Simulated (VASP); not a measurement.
Set up this calculation in VASP 6.6.1, as the native input.

- Task: single point
- Functional: PBEsol
- Potentials or basis: VASP PAW PBE potentials, release 64 (Mn_pv, Se)
- Cutoff: 520 eV
- k mesh: 14 × 14 × 14
- Occupations: gaussian, width 0.1 eV
- Spin: collinear spin, ferromagnetic start
- Starting moments: [4.38, 0.0] μB
- Dipole correction: no
- Further INCAR settings: ALGO = Normal; EDIFF = 1e-06; NBANDS = 20

The structure of MnSe lies in POSCAR:

```
MnSe
1.0
    0.0000000000      2.5418183086      2.5418183086
    2.5418183086      0.0000000000      2.5418183086
    2.5418183086      2.5418183086      0.0000000000
Mn Se
1 1
Direct
    0.0000000000      0.0000000000      0.0000000000
    0.5000000000      0.5000000000      0.5000000000
```

The input as run:

INCAR

```
SYSTEM = MnSe
PREC = Accurate
ENCUT = 520
EDIFF = 1E-6
ISMEAR = 0
SIGMA = 0.1
LREAL = .False.
LASPH = .True.
NELM = 150
ALGO = Normal
ISIF = 2
LWAVE = .False.
LCHARG = .False.
ISPIN = 2
MAGMOM = 4.38 0
LORBIT = 11
LMAXMIX = 4
GGA = PS
NBANDS = 20
```

KPOINTS

```
Automatic mesh
0
Gamma
  14 14 14
  0 0 0
```

Potentials or basis: VASP PAW PBE potentials, release 64 (Mn_pv, Se).

Command:

```console
$ cat potpaw_PBE.64/Mn_pv/POTCAR potpaw_PBE.64/Se/POTCAR > POTCAR
$ mpirun -np 1 vasp_std > vasp.out
```

It gave:

* Pressure: 6.7 GPa
* Net moment: 4.03 μB per cell
* Site moments: Mn +3.73; Se +0.06 μB
* Valence electrons inside the program's atomic spheres: Mn 11.55; Se 3.94

Caveat: the cell stands under pressure; the PAW data sets were made with another functional, which shifts forces and pressure a little; a cell with one magnetic atom can't hold antiferromagnetic order, which such compounds often take.

Wall time 92 s on 1 thread of Intel(R) Xeon(R) Platinum 8124M CPU @ 3.00GHz (Skylake/Cascade Lake), on a shared host, peak memory 0.25 GiB.
